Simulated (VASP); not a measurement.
# MnSe (F-43m) in VASP: single point with PBEsol

Aim: the single point of MnSe with PBEsol.

Program: VASP 6.6.1. These are calculated values, not measurements. Logs are shortened: lines on timing, memory, paths and dates and some standing lists are left out, and cuts for length are marked.

**1. The cell of the first run**

Symmetry: F-43m, No. 216, cubic system. The conventional cell has a = 5.820 Å, b = 5.820 Å, c = 5.820 Å, α = 90.00°, β = 90.00°, γ = 90.00°. Within 3.3 Å of Mn (site symmetry -43m) lie 4 Se at 2.52 Å. Within 3.3 Å of Se (site symmetry -43m) lie 4 Mn at 2.52 Å.

**2. Single point, PBEsol, collinear spin, ferromagnetic start**

Contents of INCAR:

```
SYSTEM = MnSe
PREC     = Accurate       ! precision mode
ENCUT    = 500            ! plane-wave cutoff, eV
EDIFF    = 1E-6           ! SCF threshold, eV
ISMEAR   = 0              ! smearing method
SIGMA    = 0.05           ! smearing width, eV
LREAL    = .FALSE.        ! projectors in reciprocal space
LASPH    = .TRUE.         ! aspherical terms in the spheres
NELM     = 200            ! most SCF steps
ALGO     = Normal         ! electronic algorithm
ISIF     = 2              ! what is computed and relaxed
LWAVE    = .FALSE.        ! write WAVECAR
LCHARG   = .TRUE.         ! write CHGCAR
ISPIN    = 2              ! spin polarisation
MAGMOM   = 4.58 0.08      ! initial moments
LORBIT   = 11             ! projections on sites
LMAXMIX  = 4              ! l up to which the mixer works
GGA      = PS             ! functional
LELF     = .TRUE.         ! ELF
LVHAR    = .TRUE.       
NBANDS   = 20             ! bands
GGA_COMPAT= .FALSE.
```

Contents of KPOINTS:

```
regular mesh
0
G
  6 6 6
  0 0 0
```

Contents of POSCAR:

```
MnSe
1.0
    0.0000000000      2.9099991700      2.9099991700
    2.9099991700      0.0000000000      2.9099991700
    2.9099991700      2.9099991700      0.0000000000
Mn Se
1 1
Direct
    0.0000000000      0.0000000000      0.0000000000
    0.7500000000      0.7500000000      0.7500000000
```

Potentials or basis: VASP PAW PBE potentials, release 64 (Mn_pv, Se).

Run with:

```console
$ cat potpaw_PBE.64/Mn_pv/POTCAR potpaw_PBE.64/Se/POTCAR > POTCAR
$ mpirun -np 1 vasp_std > vasp.out
```

OUTCAR:

```text
SYSTEM = MnSe
   PREC = Accurate
   ENCUT = 500
   EDIFF = 1E-6
   ISMEAR = 0
   LREAL = .FALSE.
   LASPH = .TRUE.
   NELM = 200
   ISIF = 2
   ISPIN = 2
   LORBIT = 11
   GGA = PS

 ion  position               nearest neighbor table
   1  0.000  0.000  0.000-   2 2.52   2 2.52   2 2.52   2 2.52
   2  0.750  0.750  0.750-   1 2.52   1 2.52   1 2.52   1 2.52

  LATTYP: Found a face centered cubic cell.
 ALAT       =     5.8199983400

  Lattice vectors:

 A1 = (   0.0000000000,   2.9099991700,   2.9099991700)
 A2 = (   2.9099991700,   0.0000000000,   2.9099991700)
 A3 = (   2.9099991700,   2.9099991700,   0.0000000000)

Analysis of symmetry for initial positions (statically):
=====================================================================
 Subroutine PRICEL returns:
 Original cell was already a primitive cell.

 Routine SETGRP: Setting up the symmetry group for a
 face centered cubic supercell.

 Subroutine GETGRP returns: Found 24 space group operations
 (whereof 24 operations were pure point group operations)
 out of a pool of 48 trial point group operations.

The static configuration has the point symmetry T_d .

Analysis of symmetry for dynamics (positions and initial velocities):
=====================================================================
 Subroutine PRICEL returns:
 Original cell was already a primitive cell.

 Routine SETGRP: Setting up the symmetry group for a
 face centered cubic supercell.

 Subroutine GETGRP returns: Found 24 space group operations
 (whereof 24 operations were pure point group operations)
 out of a pool of 48 trial point group operations.

The dynamic configuration has the point symmetry T_d .

Analysis of structural, dynamic, and magnetic symmetry:
=====================================================================
 Subroutine PRICEL returns:
 Original cell was already a primitive cell.

 Routine SETGRP: Setting up the symmetry group for a
 face centered cubic supercell.

 Subroutine GETGRP returns: Found 24 space group operations
 (whereof 24 operations were pure point group operations)
 out of a pool of 48 trial point group operations.

The overall configuration has the point symmetry T_d .

 Subroutine INISYM returns: Found 24 space group operations
 (whereof 24 operations are pure point group operations),
 and found     1 'primitive' translations

----------------------------------------------------------------------------------------

                                     Primitive cell

  volume of cell :      49.2843

  direct lattice vectors                    reciprocal lattice vectors
     0.000000000  2.909999170  2.909999170    -0.171821355  0.171821355  0.171821355
     2.909999170  0.000000000  2.909999170     0.171821355 -0.171821355  0.171821355
     2.909999170  2.909999170  0.000000000     0.171821355  0.171821355 -0.171821355

  length of vectors
     4.115360293  4.115360293  4.115360293     0.297603316  0.297603316  0.297603316

  position of ions in fractional coordinates (direct lattice)
     0.000000000  0.000000000  0.000000000
     0.750000000  0.750000000  0.750000000

  ion indices of the primitive-cell ions
   primitive index   ion index
                 1           1
                 2           2

----------------------------------------------------------------------------------------

 KPOINTS: regular mesh

Automatic generation of k-mesh.
 Grid dimensions read from file:
 generate k-points for:    6    6    6

 Generating k-lattice:

  Cartesian coordinates                     Fractional coordinates (reciprocal lattice)
    -0.028636892  0.028636892  0.028636892     0.166666667  0.000000000  0.000000000
     0.028636892 -0.028636892  0.028636892     0.000000000  0.166666667  0.000000000
     0.028636892  0.028636892 -0.028636892     0.000000000  0.000000000  0.166666667

  Length of vectors
     0.049600553  0.049600553  0.049600553

  Shift w.r.t. Gamma in fractional coordinates (k-lattice)
     0.000000000  0.000000000  0.000000000

 Subroutine IBZKPT returns following result:
 ===========================================

 Found     16 irreducible k-points:

 Following reciprocal coordinates:
            Coordinates               Weight
  0.000000  0.000000  0.000000      1.000000
  0.166667  0.000000  0.000000      8.000000
  0.333333  0.000000  0.000000      8.000000
  0.500000  0.000000  0.000000      4.000000
  0.166667  0.166667  0.000000      6.000000
  0.333333  0.166667  0.000000     24.000000
[... 8 lines left out ...]
 -0.333333  0.333333  0.166667     24.000000
 -0.333333  0.500000  0.166667     12.000000
   k-points           NKPTS =     16   k-points in BZ     NKDIM =     16   number of bands    NBANDS=     20
   number of dos      NEDOS =    301   number of ions     NIONS =      2
   total plane-waves  NPLWV =  27000
   dimension x,y,z NGX =    30 NGY =   30 NGZ =   30
   dimension x,y,z NGXF=    60 NGYF=   60 NGZF=   60
   ions per type =               1   1
   NGX,Y,Z   is equivalent  to a cutoff of  12.12, 12.12, 12.12 a.u.
   NGXF,Y,Z  is equivalent  to a cutoff of  24.24, 24.24, 24.24 a.u.
 SYSTEM =  MnSe
   PREC   = accura    normal or accurate (medium, high low for compatibility)
   ISTART =      0    job   : 0-new  1-cont  2-samecut
   ICHARG =      2    charge: 1-file 2-atom 10-const
   ISPIN  =      2    spin polarized calculation?
   LNONCOLLINEAR =      F non collinear calculations
   LSORBIT =      F    spin-orbit coupling
   LASPH  =      T    aspherical Exc in radial PAW
   ENCUT  =  500.0 eV  36.75 Ry    6.06 a.u.   7.50  7.50  7.50*2*pi/ulx,y,z
   NELM   =    200;   NELMIN=  2; NELMDL= -5     # of ELM steps
   EDIFF  = 0.1E-05   stopping-criterion for ELM
   LREAL  =      F    real-space projection
   EDIFFG = 0.1E-04   stopping-criterion for IOM
   NSW    =      0    number of steps for IOM
   IBRION =     -1    ionic relax: 0-MD 1-quasi-New 2-CG
   NFREE  =      0    steps in history (QN), initial steepest desc. (CG)
   ISIF   =      2    stress and relaxation
   ISYM   =      2    0-nonsym 1-usesym 2-fastsym
   POTIM  = 0.5000    time-step for ionic-motion
   TEBEG  =    0.0;   TEEND  =   0.0 temperature during run
   PSTRESS=    0.0 pullay stress
   NELECT =      19.0000    total number of electrons
   NUPDOWN=      -1.0000    fix difference up-down
   EMIN   =  10.00;   EMAX   =-10.00  energy-range for DOS
   EFERMI =   0.00;   METHOD = LEGACY
   ISMEAR =     0;   SIGMA  =   0.05  broadening in eV -4-tet -1-fermi 0-gaus
   EFERMI_NEDOS =   21; number of points for ismear=-14 and -15
   IALGO  =     38    algorithm
   IMIX   =      4    mixing-type and parameters
     AMIX     =   0.40;   BMIX     =  1.00
     AMIX_MAG =   1.60;   BMIX_MAG =  1.00
  volume/ion in A,a.u.               =      24.64       166.29
  Fermi-wavevector in a.u.,A,eV,Ry     =   1.191488  2.251587 19.315439  1.419645
  Thomas-Fermi vector in A             =   2.327549
   LORBIT       =     11    0 simple, 1 ext, 2 COOP (PROOUT), +10 PAW based schemes
   GGA     = PS    functional components
   LHFCALC =     F    Hartree Fock is set to
   AEXX    =    0.0000 exact exchange contribution
   IVDW    =     0    specifies the selected vdW correction
   LEPSILON=     F    determine dielectric tensor
   LRPA    =     F    only Hartree local field effects (RPA)
 spin polarized calculation
 Gauss-broadening in eV      SIGMA  =   0.05
  energy-cutoff  :      500.00
  volume of cell :       49.28
 maximum number of plane-waves:      1272
   NGX = 15   NGY = 15   NGZ = 15

 number of electron      19.0000002 magnetization       4.8309351

 Free energy of the ion-electron system (eV)
  ---------------------------------------------------
  ext. energy  EPLUGINS =         0.00000000
  ---------------------------------------------------
  free energy    TOTEN  =       -13.87819611 eV

  energy without entropy =      -13.87670034  energy(sigma->0) =      -13.87744823

 E-fermi :   3.6829     XC(G=0):  -9.3276

 val. band max:        3.6254477846   @ k =  -0.3333   0.5000   0.1667
 cond. band min:       3.7181033311   @ k =   0.5000   0.3333   0.0000
 fundamental gap:      0.0926555465
 Fermi energy:         3.6828786577

 spin component 1

 k-point     1 :       0.0000    0.0000    0.0000
  band No.  band energies     occupation
      1     -46.9636      1.00000
      2     -46.9636      1.00000
      3     -46.9636      1.00000
      4     -10.2937      1.00000
      5      -0.9698      1.00000
      6      -0.9698      1.00000
[... 12 lines left out ...]
     19      14.2718      0.00000
     20      15.1094      0.00000
[... 323 lines left out ...]
 k-point    16 :      -0.3333    0.5000    0.1667
  band No.  band energies     occupation
      1     -46.9655      1.00000
      2     -46.9647      1.00000
      3     -46.9645      1.00000
      4      -9.4743      1.00000
      5      -1.6852      1.00000
      6      -0.8408      1.00000
[... 12 lines left out ...]
     19      16.5523      0.00000
     20      16.7794      0.00000
 Fermi energy:         3.6828786577

 spin component 2

 k-point     1 :       0.0000    0.0000    0.0000
  band No.  band energies     occupation
      1     -42.5028      1.00000
      2     -42.5028      1.00000
      3     -42.5028      1.00000
      4     -10.0423      1.00000
      5       0.7092      1.00000
      6       0.7092      1.00000
[... 12 lines left out ...]
     19      15.1903      0.00000
     20      15.9266      0.00000
[... 323 lines left out ...]
 k-point    16 :      -0.3333    0.5000    0.1667
  band No.  band energies     occupation
      1     -42.5056      1.00000
      2     -42.5044      1.00000
      3     -42.5040      1.00000
      4      -9.2835      1.00000
      5      -0.8600      1.00000
      6       0.0248      1.00000
[... 12 lines left out ...]
     19      17.1088      0.00000
     20      17.4428      0.00000

------------------------ aborting loop because EDIFF is reached ----------------------------------------

  FORCE on cell =-STRESS in cart. coord.  units (eV):
  Direction    XX          YY          ZZ          XY          YZ          ZX
  --------------------------------------------------------------------------------------
  -------------------------------------------------------------------------------------
  Total       -0.1672645     -0.1672645     -0.1672645     -0.0000000      0.0000000      0.0000000
  in kB       -5.4375800     -5.4375800     -5.4375800     -0.0000000      0.0000000      0.0000000
  external PRESSURE =      -5.4375800 kB  Pullay stress =       0.0000000 kB

 VOLUME and BASIS-vectors are now :
 -----------------------------------------------------------------------------
  energy-cutoff  :      500.00
  volume of cell :       49.28
      direct lattice vectors                 reciprocal lattice vectors
     0.000000000  2.909999170  2.909999170    -0.171821355  0.171821355  0.171821355
     2.909999170  0.000000000  2.909999170     0.171821355 -0.171821355  0.171821355
     2.909999170  2.909999170  0.000000000     0.171821355  0.171821355 -0.171821355

 POSITION                                       TOTAL-FORCE (eV/Angst)
 -----------------------------------------------------------------------------------
      0.00000      0.00000      0.00000         0.000000      0.000000     -0.000000
      4.36500      4.36500      4.36500        -0.000000     -0.000000      0.000000
 -----------------------------------------------------------------------------------
    total drift:                               -0.000000     -0.000000     -0.000000

  FREE ENERGIE OF THE ION-ELECTRON SYSTEM (eV)
  ---------------------------------------------------
  free  energy   TOTEN  =       -13.8781961083 eV

  energy  without entropy=      -13.8767003432  energy(sigma->0) =      -13.87744823

 total charge

# of ion       s       p       d       tot
------------------------------------------
    1        0.270   6.208   4.910  11.388
    2        1.435   2.438   0.032   3.905
--------------------------------------------------
tot          1.705   8.646   4.942  15.293

 magnetization (x)

# of ion       s       p       d       tot
------------------------------------------
    1        0.053   0.065   4.151   4.269
    2        0.010   0.044   0.021   0.074
--------------------------------------------------
tot          0.063   0.109   4.171   4.344
```

Wall time 59 s (1 thread of Intel Xeon 8481C, shared host); peak memory 0.19 GiB.

What came out:

| Property | Result |
| --- | --- |
| Free energy | -13.8782 eV |
| Pressure | -0.5 GPa |
| Net moment | 4.83 μB per cell |
| Site moments | Mn +4.27; Se +0.07 μB |
| Valence electrons inside the program's atomic spheres | Mn 11.39; Se 3.90 |

Levels at points of the mesh, in eV from the Fermi level:
Spin up:
```
           k point  band 8  band 9  band 10  band 11  band 12  band 13  band 14  band 15  band 16  band 17
(0.00, 0.00, 0.00)   -3.26   -3.26     0.34     0.34     0.34     0.58     5.40     5.40     5.40    10.28
(0.50, 0.00, 0.00)   -3.17   -3.17    -2.98    -0.72    -0.72     2.43     5.88     5.88     6.84    10.03
(0.50, 0.50, 0.00)   -3.22   -3.10    -2.83    -2.17    -2.17     2.36     3.81     9.19    10.34    10.34
```
Spin down:
```
           k point  band 5  band 6  band 7  band 8  band 9  band 10
(0.00, 0.00, 0.00)   -2.97   -2.97   -2.97    0.71    0.71     1.51
(0.50, 0.00, 0.00)   -5.00   -2.92   -2.92    0.72    0.80     0.80
(0.50, 0.50, 0.00)   -4.89   -3.08   -3.08   -0.07    0.69     1.04
```

Caveat: the PAW data sets were made with another functional, which shifts forces and pressure a little; a cell with one magnetic atom can't hold antiferromagnetic order, which such compounds often take; semilocal functionals often make such compounds metallic where correlation or magnetic order opens a gap, which also shifts bond lengths. With open d or f shells a metallic result of PBEsol can be an artefact of self-interaction; +U or a hybrid may open a gap.
